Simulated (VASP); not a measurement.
# RbIO3 in VASP: single point with LDA

Aim: the single point of RbIO3 with LDA.

All numbers are computed with VASP 6.6.1; they aren't measurements. Logs are shortened: lines on timing, memory, paths and dates and some standing lists are left out, and cuts for length are marked.

### Step 1. The cell of the first run

The cell holds a slab with vacuum, 40 atoms: a = 15.630 Å, b = 11.043 Å, c = 25.000 Å, α = 90.00°, β = 90.00°, γ = 160.40°.

### Step 2. Single point, LDA

Input file INCAR:

```
ALGO = Normal
EDIFF = 1E-7
ENCUT = 520
ISIF = 2
ISMEAR = -1
KPAR = 4
LASPH = T
LCHARG = T
LREAL = Auto
LVHAR = T
LWAVE = F
NBANDS = 162
NELM = 80
PREC = Accurate
SIGMA = 0.01
```

Input file KPOINTS:

```
k-points
0
Gamma
  3 4 1
```

Input file POSCAR:

```
RbIO3
1.0
   15.6295560000      0.0000000000      0.0000000000
  -10.4024620000      3.7051550000      0.0000000000
    0.0000000000      0.0000000000     25.0000000000
Rb I O
8 8 24
Direct
    0.2803434200      0.0404459000      0.4367822100
    0.2698625800      0.5293861700      0.3014289300
    0.2710285500      0.0301204600      0.6981472400
    0.2825055300      0.5428993600      0.5629307400
    0.7816813800      0.0420856200      0.4372762500
    0.7685380900      0.5275239000      0.3020089000
    0.7717478100      0.0311264400      0.6983051400
    0.7814651500      0.5418098200      0.5630448300
    0.0086275400      0.0108595700      0.4307720500
   -0.0180571000      0.4814743500      0.3024088800
   -0.0159419300     -0.0162002500      0.6971257900
    0.0098796800      0.5123037000      0.5689065400
    0.5088838200      0.0110825400      0.4311693700
    0.4821285200      0.4819555000      0.3027371200
    0.4841651000     -0.0162525200      0.6972827700
    0.5093747400      0.5114554400      0.5690714800
    0.3469303800      0.6471654000      0.4332910500
    0.3425020100      0.1426046400      0.3022291200
    0.2619141300      0.2709180600      0.2599921400
    0.3687814900      0.8869325100      0.3698217500
    0.3798105900      0.4009997200      0.3685272800
    0.3237486300      0.8450499300      0.4824033100
    0.3456053900      0.6456521400      0.6988783200
    0.3485613900      0.1487153100      0.5682189200
    0.3205315300      0.3387537400      0.5179076900
    0.3783693000      0.8964408800      0.6314503800
    0.3723941600      0.3927898800      0.6304666200
    0.2655413300      0.7756746600      0.7400819600
    0.8478647600      0.6481439000      0.4312812100
    0.8439460400      0.1440639100      0.3003207700
    0.7636071000      0.2742323500      0.2597292100
    0.8718166200      0.8930006200      0.3694834600
    0.8754626600      0.3924145500      0.3683308200
    0.8195334100      0.8373454200      0.4820314200
    0.8446990200      0.6447621200      0.6980186300
    0.8478406800      0.1482483500      0.5670767100
    0.8235248900      0.3443739600      0.5177813700
    0.8799416600      0.8999513800      0.6313627900
    0.8711109500      0.3901273700      0.6303595500
    0.7646982000      0.7741962200      0.7399597100
```

Potentials or basis: VASP PAW LDA potentials, release 64 (Rb_sv, I, O).

Launch:

```console
$ cat potpaw_LDA.64/Rb_sv/POTCAR potpaw_LDA.64/I/POTCAR potpaw_LDA.64/O/POTCAR > POTCAR
$ mpirun -np 4 vasp_std > vasp.out
```

OUTCAR:

```text
EDIFF = 1E-7
   ENCUT = 520
   ISIF = 2
   ISMEAR = -1
   LASPH = T
   LREAL = Auto
   NELM = 80
   PREC = Accurate

 ion  position               nearest neighbor table
   1  0.280  0.040  0.437-  33 2.98  22 3.03  29 3.05  21 3.09  34 3.16  37 3.28  24 3.31  25 3.39
                            18 3.39  29 3.40  20 3.46  32 3.60   9 3.82  13 3.88   9 3.94  16 3.97
   2  0.270  0.529  0.301-  19 2.93  32 2.93  31 2.95  30 3.01  20 3.07  17 3.33  30 3.44  21 3.52
                            33 3.64  10 3.73  14 3.82  13 3.92   9 3.98  10 4.01  14 4.13   6 4.51
   3  0.271  0.030  0.698-  28 2.92  39 2.94  40 2.95  35 3.01  27 3.08  24 3.28  35 3.44  26 3.53
                            38 3.66  11 3.74  15 3.82  16 3.90  12 3.98  11 4.01  15 4.13   7 4.52
   4  0.283  0.543  0.563-  38 2.96  25 3.04  36 3.06  26 3.07  37 3.18  17 3.26  34 3.31  36 3.39
                            22 3.40  23 3.42  27 3.46  39 3.58  12 3.82  16 3.88  12 3.95  13 3.95
   5  0.782  0.042  0.437-  21 2.96  34 3.04  17 3.06  33 3.07  22 3.18  36 3.27  25 3.30  17 3.39
                            37 3.39  30 3.45  32 3.45  20 3.58  13 3.82   9 3.88  13 3.95  12 3.95
   6  0.769  0.528  0.302-  31 2.92  20 2.95  19 2.95  18 3.01  32 3.08  29 3.26  18 3.44  33 3.53
                            21 3.67  14 3.74  10 3.82   9 3.90  13 3.98  14 4.01  10 4.13   2 4.51
   7  0.772  0.031  0.698-  40 2.93  27 2.94  28 2.95  23 3.01  39 3.07  36 3.31  23 3.44  38 3.52
                            26 3.65  15 3.74  11 3.81  12 3.91  16 3.98  15 4.01  11 4.13   3 4.52
   8  0.781  0.542  0.563-  26 2.97  37 3.03  24 3.05  38 3.08  25 3.16  22 3.28  29 3.32  34 3.38
                            35 3.40  24 3.40  39 3.47  27 3.60  16 3.82  12 3.88  16 3.94   9 3.96
   9  0.009  0.011  0.431-  32 1.84  34 1.84  29 1.84  17 2.71  21 2.75   1 3.82   5 3.88   6 3.90
[... 25 lines left out ...]
  27  0.372  0.393  0.630-  16 1.84   7 2.94   3 3.08   4 3.46   8 3.60
  28  0.266  0.776  0.740-  15 1.82   3 2.92   7 2.95
  29  0.848  0.648  0.431-   9 1.84  13 2.71   1 3.05   6 3.26   8 3.32   1 3.40
  30  0.844  0.144  0.300-  10 1.84  14 2.75   2 3.01   2 3.44   5 3.45
  31  0.764  0.274  0.260-  10 1.82   6 2.92   2 2.95
  32  0.872  0.893  0.369-   9 1.84   2 2.93   6 3.08   5 3.45   1 3.60
  33  0.875  0.392  0.368-  10 1.84  13 2.75   1 2.98   5 3.07   6 3.53   2 3.64
  34  0.820  0.837  0.482-   9 1.84   5 3.04   1 3.16   4 3.31   8 3.38
  35  0.845  0.645  0.698-  11 1.84  15 2.75   3 3.01   8 3.40   3 3.44
  36  0.848  0.148  0.567-  12 1.84  16 2.71   4 3.06   5 3.27   7 3.31   4 3.39
  37  0.824  0.344  0.518-  12 1.84   8 3.03   4 3.18   1 3.28   5 3.39
  38  0.880  0.900  0.631-  11 1.84  16 2.75   4 2.96   8 3.08   7 3.52   3 3.66
  39  0.871  0.390  0.630-  12 1.84   3 2.94   7 3.07   8 3.47   4 3.58
  40  0.765  0.774  0.740-  11 1.82   7 2.93   3 2.95

  Warning from LATTYP: Monoclinic adjustment (A1->A3, A2->A1, A3->A2)!
  Warning from LATTYP: Got some problem with cell dimensions!
  Tried to take original basis but could not verify dimensions!
  LATTYP: Found a simple monoclinic cell.
 ALAT       =     6.4070808688
 B/A-ratio  =     3.9019329570
 C/A-ratio  =     1.4107276866
 COS(beta)  =    -0.0069798444

  Lattice vectors:

 A1 = (   5.2270940000,   3.7051550000,   0.0000000000)
 A2 = (   0.0000000000,   0.0000000000,  25.0000000000)
 A3 = (   5.1753680000,  -7.4103100000,   0.0000000000)

Analysis of symmetry for initial positions (statically):
=====================================================================
 Subroutine PRICEL returns:
 Original cell was already a primitive cell.

 Routine SETGRP: Setting up the symmetry group for a
 simple monoclinic supercell.

 Subroutine GETGRP returns: Found  1 space group operations
 (whereof  1 operations were pure point group operations)
 out of a pool of  4 trial point group operations.

The static configuration has the point symmetry C_1 .

Analysis of symmetry for dynamics (positions and initial velocities):
=====================================================================
 Subroutine PRICEL returns:
 Original cell was already a primitive cell.

 Routine SETGRP: Setting up the symmetry group for a
 simple monoclinic supercell.

 Subroutine GETGRP returns: Found  1 space group operations
 (whereof  1 operations were pure point group operations)
 out of a pool of  4 trial point group operations.

The dynamic configuration has the point symmetry C_1 .

 Subroutine INISYM returns: Found  1 space group operations
 (whereof  1 operations are pure point group operations),
 and found     1 'primitive' translations

----------------------------------------------------------------------------------------

                                     Primitive cell

[... 130 lines left out ...]
|                                                                             |
|     Results are often still useful ...                                      |
|                                                                             |
 -----------------------------------------------------------------------------

 Subroutine IBZKPT returns following result:
 ===========================================

 Found      7 irreducible k-points:

 Following reciprocal coordinates:
            Coordinates               Weight
  0.000000  0.000000  0.000000      1.000000
  0.333333  0.000000  0.000000      2.000000
  0.000000  0.250000  0.000000      2.000000
  0.333333  0.250000  0.000000      2.000000
 -0.333333  0.250000  0.000000      2.000000
  0.000000  0.500000  0.000000      1.000000
  0.333333  0.500000  0.000000      2.000000
   k-points           NKPTS =      7   k-points in BZ     NKDIM =      7   number of bands    NBANDS=    162
   number of dos      NEDOS =    301   number of ions     NIONS =     40
   total plane-waves  NPLWV = ******
   dimension x,y,z NGX =   120 NGY =   84 NGZ =  192
   dimension x,y,z NGXF=   240 NGYF=  168 NGZF=  384
   ions per type =               8   8  24
   NGX,Y,Z   is equivalent  to a cutoff of  12.76, 12.65, 12.77 a.u.
   NGXF,Y,Z  is equivalent  to a cutoff of  25.53, 25.29, 25.54 a.u.
 SYSTEM =  unknown system
   PREC   = accura    normal or accurate (medium, high low for compatibility)
   ISTART =      0    job   : 0-new  1-cont  2-samecut
   ICHARG =      2    charge: 1-file 2-atom 10-const
   ISPIN  =      1    spin polarized calculation?
   LNONCOLLINEAR =      F non collinear calculations
   LSORBIT =      F    spin-orbit coupling
   LASPH  =      T    aspherical Exc in radial PAW
   ENCUT  =  520.0 eV  38.22 Ry    6.18 a.u.  29.06 20.53 46.48*2*pi/ulx,y,z
   NELM   =     80;   NELMIN=  2; NELMDL= -5     # of ELM steps
   EDIFF  = 0.1E-06   stopping-criterion for ELM
   LREAL  =      T    real-space projection
   EDIFFG = 0.1E-05   stopping-criterion for IOM
   NSW    =      0    number of steps for IOM
   IBRION =     -1    ionic relax: 0-MD 1-quasi-New 2-CG
   NFREE  =      0    steps in history (QN), initial steepest desc. (CG)
   ISIF   =      2    stress and relaxation
   ISYM   =      2    0-nonsym 1-usesym 2-fastsym
   POTIM  = 0.5000    time-step for ionic-motion
   TEBEG  =    0.0;   TEEND  =   0.0 temperature during run
   PSTRESS=    0.0 pullay stress
   NELECT =     272.0000    total number of electrons
   NUPDOWN=      -1.0000    fix difference up-down
   EMIN   =  10.00;   EMAX   =-10.00  energy-range for DOS
   EFERMI =   0.00;   METHOD = LEGACY
   ISMEAR =    -1;   SIGMA  =   0.01  broadening in eV -4-tet -1-fermi 0-gaus
   EFERMI_NEDOS =   21; number of points for ismear=-14 and -15
   IALGO  =     38    algorithm
   IMIX   =      4    mixing-type and parameters
     AMIX     =   0.40;   BMIX     =  1.00
     AMIX_MAG =   1.60;   BMIX_MAG =  1.00
  volume/ion in A,a.u.               =      36.19       244.25
  Fermi-wavevector in a.u.,A,eV,Ry     =   0.937634  1.771872 11.961670  0.879158
  Thomas-Fermi vector in A             =   2.064765
   LORBIT       =      0    0 simple, 1 ext, 2 COOP (PROOUT), +10 PAW based schemes
   GGA     = CA    functional components
   LHFCALC =     F    Hartree Fock is set to
   AEXX    =    0.0000 exact exchange contribution
   IVDW    =     0    specifies the selected vdW correction
   LEPSILON=     F    determine dielectric tensor
   LRPA    =     F    only Hartree local field effects (RPA)
 non-spin polarized calculation
  energy-cutoff  :      520.00
  volume of cell :     1447.75
 maximum number of plane-waves:     39017
 NGX is ok and might be reduce to   120
   NGX = 59   NGY = 41   NGZ = 93

 number of electron     271.9999995 magnetization

 Free energy of the ion-electron system (eV)
  ---------------------------------------------------
  ext. energy  EPLUGINS =         0.00000000
  ---------------------------------------------------
  free energy    TOTEN  =      -198.94929001 eV

  energy without entropy =     -198.94929001  energy(sigma->0) =     -198.94929001

 E-fermi :  -2.1888     XC(G=0):  -5.3894

 val. band max:       -2.5009468316   @ k =   0.0000   0.0000   0.0000
 cond. band min:       0.5069058468   @ k =   0.0000   0.0000   0.0000
 fundamental gap:      3.0078526784
 Fermi energy:        -2.1887670210

 k-point     1 :       0.0000    0.0000    0.0000
  band No.  band energies     occupation
      1     -26.7678      2.00000
      2     -26.7601      2.00000
      3     -26.7563      2.00000
      4     -26.7486      2.00000
      5     -26.5035      2.00000
      6     -26.4924      2.00000
[... 1046 lines left out ...]
    147       2.0873      0.00000
    148       2.1563      0.00000
 [bands above 148 left out]

------------------------ aborting loop because EDIFF is reached ----------------------------------------

  FORCE on cell =-STRESS in cart. coord.  units (eV):
  Direction    XX          YY          ZZ          XY          YZ          ZX
  --------------------------------------------------------------------------------------
  -------------------------------------------------------------------------------------
  Total      -23.7480116    -18.5040858    -26.0312087      2.2669401     -0.0394158     -0.0342243
  in kB      -26.2811766    -20.4778890    -28.8079189      2.5087512     -0.0436203     -0.0378750
  external PRESSURE =     -25.1889949 kB  Pullay stress =       0.0000000 kB

 VOLUME and BASIS-vectors are now :
 -----------------------------------------------------------------------------
  energy-cutoff  :      520.00
  volume of cell :     1447.75
      direct lattice vectors                 reciprocal lattice vectors
    15.629556000  0.000000000  0.000000000     0.063981344  0.179631756  0.000000000
   -10.402462000  3.705155000  0.000000000     0.000000000  0.269894242  0.000000000
     0.000000000  0.000000000 25.000000000     0.000000000  0.000000000  0.040000000

 POSITION                                       TOTAL-FORCE (eV/Angst)
 -----------------------------------------------------------------------------------
      3.96091      0.14986     10.91956        -0.007910     -0.024617     -0.002974
     -1.28909      1.96146      7.53572         0.037189      0.023057      0.189049
      3.92273      0.11160     17.45368         0.037732      0.025733     -0.190080
     -1.23205      2.01153     14.07327        -0.008656     -0.025058      0.003183
     11.77954      0.15593     10.93191        -0.008891     -0.025965     -0.003602
      6.52436      1.95456      7.55022         0.039177      0.026926      0.190403
[... 32 lines left out ...]
      9.55679      1.44548     15.75899         0.245916      0.082080     -0.419192
      3.89835      2.86852     18.49899         0.450023      0.248063     -0.607742
 -----------------------------------------------------------------------------------
    total drift:                               -0.005935     -0.004337     -0.006369

  FREE ENERGIE OF THE ION-ELECTRON SYSTEM (eV)
  ---------------------------------------------------
  free  energy   TOTEN  =      -198.9492900059 eV

  energy  without entropy=     -198.9492900059  energy(sigma->0) =     -198.94929001
```

Run time: 2 h. Hardware: 4 MPI ranks of Intel Xeon Platinum 8259CL at 2.50GHz (Skylake/Cascade Lake), shared host; peak memory 3 GiB.

What came out:

| Quantity | Value |
| --- | --- |
| Free energy | -198.9493 eV |
| Largest force | 0.798 eV/Å |
| Band gap on the k mesh | 3.01 eV |

Forces on the atoms (eV/Å):
```
Rb  -0.008 -0.025 -0.003
Rb   0.037  0.023  0.189
Rb   0.038  0.026 -0.190
Rb  -0.009 -0.025  0.003
Rb  -0.009 -0.026 -0.004
Rb   0.039  0.027  0.190
Rb   0.037  0.024 -0.188
Rb  -0.009 -0.027  0.005
I   -0.174 -0.452 -0.060
I   -0.313 -0.595  0.360
I   -0.320 -0.593 -0.363
I   -0.173 -0.456  0.055
I   -0.176 -0.457 -0.050
I   -0.318 -0.583  0.365
I   -0.317 -0.594 -0.355
I   -0.173 -0.456  0.058
O   -0.342  0.293 -0.020
O   -0.370  0.276  0.065
O    0.447  0.252  0.607
O    0.247  0.087  0.416
O    0.181  0.018 -0.440
O    0.302  0.120 -0.377
O   -0.375  0.276 -0.078
O   -0.342  0.291  0.015
O    0.298  0.130  0.377
O    0.178  0.025  0.440
O    0.245  0.077 -0.417
O    0.453  0.245 -0.610
O   -0.342  0.291 -0.009
O   -0.377  0.277  0.082
O    0.454  0.244  0.605
O    0.250  0.075  0.416
O    0.179  0.031 -0.441
O    0.297  0.131 -0.377
O   -0.374  0.277 -0.069
O   -0.341  0.293  0.016
O    0.301  0.125  0.372
O    0.183  0.024  0.442
O    0.246  0.082 -0.419
O    0.450  0.248 -0.608
```

Levels at points of the mesh, in eV from the valence-band top:
```csv
k point,band 134,band 135,band 136,band 137,band 138,band 139
"(0.00, 0.00, 0.00)",-0.35,-0.12,0.00,3.01,3.05,3.37
"(0.00, 0.50, 0.00)",-0.36,-0.26,-0.26,3.41,3.41,3.53
```

Caveat: there is no dipole correction, which matters where the two faces differ; spin-orbit coupling is left out, which moves the levels of the heavy elements.
